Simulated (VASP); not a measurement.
# CSO (Cm) in VASP: single point with r2SCAN

Aim: the single point of CSO with r2SCAN.

Everything below comes from runs of VASP 6.6.1. Logs are shortened: lines on timing, memory, paths and dates and some standing lists are left out, and cuts for length are marked.

**1. The cell of the first run**

It takes space group Cm (No. 8, monoclinic). Conventional cell: a = 5.554 Å, b = 6.588 Å, c = 4.308 Å, α = 90.00°, β = 105.21°, γ = 90.00°. C (site symmetry m) has 1 O at 1.18 Å and 1 S at 1.59 Å within 1.6 Å. Within 2.1 Å of S (site symmetry m) lie 1 C at 1.59 Å. Within 1.6 Å of O (site symmetry m) lie 1 C at 1.18 Å.

**2. Single point, r2SCAN (atom 2 (S) moved by (+0.000, -0.300) A along x and y)**

Input file POSCAR:

```
CSO
1.0
    3.2939890256      1.9017854507      2.0235195782
   -3.2939890256      1.9017854507      2.0235195782
    0.0000000000     -3.8035709013      2.0235195782
C S O
1 1 1
Direct
    0.7977030000      0.7977030000      0.7977030000
    0.5147129165      0.5147129165      0.5935861669
    0.9914930000      0.9914930000      0.9914930000
```

Input file INCAR.step1:

```
  PREC = Accurate
  ENCUT = 910
  ISMEAR = 0
  SIGMA = 0.05
  LREAL = False
  LASPH = True
  NELM = 120
  NBANDS = 15
  GGA = PE
  ALGO = Normal
  EDIFF = 1E-5
  LWAVE = True
  LCHARG = False
  GGA_COMPAT = False
```

Input file INCAR.step2:

```
  PREC = Accurate
  ENCUT = 910
  EDIFF = 1E-6
  ISMEAR = 0
  SIGMA = 0.05
  LREAL = False
  LASPH = True
  NELM = 120
  ALGO = Normal
  ISIF = 2
  LWAVE = False
  LCHARG = False
  METAGGA = R2SCAN
  LMIXTAU = True
  NBANDS = 15
  ISTART = 1
  GGA_COMPAT = False
```

Input file KPOINTS:

```
Automatic mesh
0
Gamma
  6 6 6
```

Potentials or basis: VASP PAW PBE potentials, release 64 (C_h, S, O_h).

On the command line:

```console
cat potpaw_PBE.64/C_h/POTCAR potpaw_PBE.64/S/POTCAR potpaw_PBE.64/O_h/POTCAR > POTCAR
cp INCAR.step1 INCAR
mpirun -np 1 vasp_std > vasp.out
cp INCAR.step2 INCAR
mpirun -np 1 vasp_std > vasp.out
```

OUTCAR:

```text
PREC = Accurate
   ENCUT = 910
   EDIFF = 1E-6
   ISMEAR = 0
   LREAL = False
   LASPH = True
   NELM = 120
   ISIF = 2
   METAGGA = R2SCAN
   ISTART = 1

 ion  position               nearest neighbor table
   1  0.798  0.798  0.798-   3 1.18   2 1.59
   2  0.515  0.515  0.594-   1 1.59
   3  0.991  0.991  0.991-   1 1.18

  LATTYP: Found a trigonal (rhomboedric) cell.
 ALAT       =     4.3083387848
 COS(alpha) =    -0.1691079086

  Lattice vectors:

 A1 = (   3.2939890256,   1.9017854507,   2.0235195782)
 A2 = (  -3.2939890256,   1.9017854507,   2.0235195782)
 A3 = (   0.0000000000,  -3.8035709013,   2.0235195782)

Analysis of symmetry for initial positions (statically):
=====================================================================
 Subroutine PRICEL returns:
 Original cell was already a primitive cell.

 Routine SETGRP: Setting up the symmetry group for a
 trigonal (rhombohedral) supercell.

 Subroutine GETGRP returns: Found  2 space group operations
 (whereof  2 operations were pure point group operations)
 out of a pool of 12 trial point group operations.

The static configuration has the point symmetry C_1h.

Analysis of symmetry for dynamics (positions and initial velocities):
=====================================================================
 Subroutine PRICEL returns:
 Original cell was already a primitive cell.

 Routine SETGRP: Setting up the symmetry group for a
 trigonal (rhombohedral) supercell.

 Subroutine GETGRP returns: Found  2 space group operations
 (whereof  2 operations were pure point group operations)
 out of a pool of 12 trial point group operations.

The dynamic configuration has the point symmetry C_1h.

 Subroutine INISYM returns: Found  2 space group operations
 (whereof  2 operations are pure point group operations),
 and found     1 'primitive' translations

----------------------------------------------------------------------------------------

                                     Primitive cell

  volume of cell :      76.0575

  direct lattice vectors                    reciprocal lattice vectors
     3.293989026  1.901785451  2.023519578     0.151791641  0.087636945  0.164729483
    -3.293989026  1.901785451  2.023519578    -0.151791641  0.087636945  0.164729483
     0.000000000 -3.803570901  2.023519578     0.000000000 -0.175273890  0.164729483
[... 94 lines left out ...]
   POTIM  = 0.5000    time-step for ionic-motion
   TEBEG  =    0.0;   TEEND  =   0.0 temperature during run
   PSTRESS=    0.0 pullay stress
   NELECT =      16.0000    total number of electrons
   NUPDOWN=      -1.0000    fix difference up-down
   EMIN   =  10.00;   EMAX   =-10.00  energy-range for DOS
   EFERMI =   0.00;   METHOD = LEGACY
   ISMEAR =     0;   SIGMA  =   0.05  broadening in eV -4-tet -1-fermi 0-gaus
   EFERMI_NEDOS =   21; number of points for ismear=-14 and -15
   IALGO  =     38    algorithm
   IMIX   =      4    mixing-type and parameters
     AMIX     =   0.40;   BMIX     =  1.00
     AMIX_MAG =   1.60;   BMIX_MAG =  1.00
  volume/ion in A,a.u.               =      25.35       171.09
  Fermi-wavevector in a.u.,A,eV,Ry     =   0.973645  1.839923 12.898118  0.947985
  Thomas-Fermi vector in A             =   2.104041
   LORBIT       =      0    0 simple, 1 ext, 2 COOP (PROOUT), +10 PAW based schemes
   METAGGA = R2SCAN    functional components
   LHFCALC =     F    Hartree Fock is set to
   AEXX    =    0.0000 exact exchange contribution
   IVDW    =     0    specifies the selected vdW correction
   LEPSILON=     F    determine dielectric tensor
   LRPA    =     F    only Hartree local field effects (RPA)
 non-spin polarized calculation
 Gauss-broadening in eV      SIGMA  =   0.05
  energy-cutoff  :      910.00
  volume of cell :       76.06
 maximum number of plane-waves:      4761
   NGX = 21   NGY = 21   NGZ = 21

 number of electron      15.9999998 magnetization

 Free energy of the ion-electron system (eV)
  ---------------------------------------------------
  ext. energy  EPLUGINS =         0.00000000
  ---------------------------------------------------
  free energy    TOTEN  =       -25.54159073 eV

  energy without entropy =      -25.54159073  energy(sigma->0) =      -25.54159073

 E-fermi :  -2.3584     XC(G=0):  -7.0548

 val. band max:       -2.6671510269   @ k =   0.5000  -0.0000   0.0000
 cond. band min:       2.2541329861   @ k =   0.0000   0.0000   0.0000
 fundamental gap:      4.9212840130
 Fermi energy:        -2.3583728512

 k-point     1 :       0.0000    0.0000    0.0000
  band No.  band energies     occupation
      1     -25.1452      2.00000
      2     -16.5692      2.00000
      3      -9.6788      2.00000
      4      -7.1847      2.00000
      5      -7.0424      2.00000
      6      -6.9601      2.00000
      7      -2.8655      2.00000
      8      -2.8596      2.00000
      9       2.2541      0.00000
     10       2.2955      0.00000
     11       3.8602      0.00000
     12       6.2301      0.00000
     13       9.1506      0.00000
     14      10.2690      0.00000
[... 401 lines left out ...]
      2     -16.5216      2.00000
      3      -9.5670      2.00000
      4      -7.5238      2.00000
      5      -7.2680      2.00000
      6      -7.0789      2.00000
      7      -2.9650      2.00000
      8      -2.8807      2.00000
      9       2.3516      0.00000
     10       2.8992      0.00000
     11       5.0233      0.00000
     12       6.8022      0.00000
     13       7.9261      0.00000
     14       8.7132      0.00000
     15      10.5505      0.00000

 [... further k-points ...]

------------------------ aborting loop because EDIFF is reached ----------------------------------------

  FORCE on cell =-STRESS in cart. coord.  units (eV):
  Direction    XX          YY          ZZ          XY          YZ          ZX
  --------------------------------------------------------------------------------------
  -------------------------------------------------------------------------------------
  Total       -0.1228128     -0.4442326     -4.4027520      0.0000000     -0.4451708      0.0000000
  in kB       -2.5870931     -9.3579051    -92.7454202      0.0000000     -9.3776693      0.0000000
  external PRESSURE =     -34.8968061 kB  Pullay stress =       0.0000000 kB

 VOLUME and BASIS-vectors are now :
 -----------------------------------------------------------------------------
  energy-cutoff  :      910.00
  volume of cell :       76.06
      direct lattice vectors                 reciprocal lattice vectors
     3.293989026  1.901785451  2.023519578     0.151791641  0.087636945  0.164729483
    -3.293989026  1.901785451  2.023519578    -0.151791641  0.087636945  0.164729483
     0.000000000 -3.803570901  2.023519578     0.000000000 -0.175273890  0.164729483

 POSITION                                       TOTAL-FORCE (eV/Angst)
 -----------------------------------------------------------------------------------
      0.00000      0.00000      4.84250         0.000000     -1.408206      0.343229
      0.00000     -0.30000      3.28420         0.000000      0.815494      1.412503
      0.00000      0.00000      6.01892         0.000000      0.592712     -1.755732
 -----------------------------------------------------------------------------------
    total drift:                               -0.000000     -0.000036     -0.001641

  FREE ENERGIE OF THE ION-ELECTRON SYSTEM (eV)
  ---------------------------------------------------
  free  energy   TOTEN  =       -25.5415907267 eV

  energy  without entropy=      -25.5415907267  energy(sigma->0) =      -25.54159073
```

OUTCAR.step1:

```text
PREC = Accurate
   ENCUT = 910
   ISMEAR = 0
   LREAL = False
   LASPH = True
[... 657 lines left out ...]
      0.00000      0.00000      4.84250         0.000000     -1.279794     -0.286245
      0.00000     -0.30000      3.28420         0.000000      0.715021      1.018393
      0.00000      0.00000      6.01892         0.000000      0.564773     -0.732148
 -----------------------------------------------------------------------------------
    total drift:                               -0.000000     -0.000327     -0.002239

  FREE ENERGIE OF THE ION-ELECTRON SYSTEM (eV)
  ---------------------------------------------------
  free  energy   TOTEN  =       -19.9346157373 eV

  energy  without entropy=      -19.9346157373  energy(sigma->0) =      -19.93461574
```

Run time: 4.4 min. Hardware: 1 thread of AMD EPYC 9R45 (Zen 5), shared host; peak memory 0.37 GiB.

Results:

* Free energy: -25.5416 eV
* Pressure: -3.5 GPa
* Largest force: 1.853 eV/Å
* Band gap on the k mesh: 4.92 eV (least direct gap 5.09 eV)

Forces on the atoms (eV/Å):
```
C    0.000 -1.408  0.343
S    0.000  0.815  1.413
O    0.000  0.593 -1.756
```

Stress tensor (GPa, compression positive):
```
-0.26  0.00  0.00
 0.00 -0.94 -0.94
 0.00 -0.94 -9.27
```

Caveat: the cell differs from its parent crystal (atom 2 (S) moved by (+0.000, -0.300) A along x and y); the cutoff is under 1.25 times the usual one of these potentials, so pressure, stress and relaxed cells hold a basis-set (Pulay) error; the cell stands under tension; the PAW data sets were made with another functional, which shifts forces and pressure a little. A k mesh can miss the band edges.
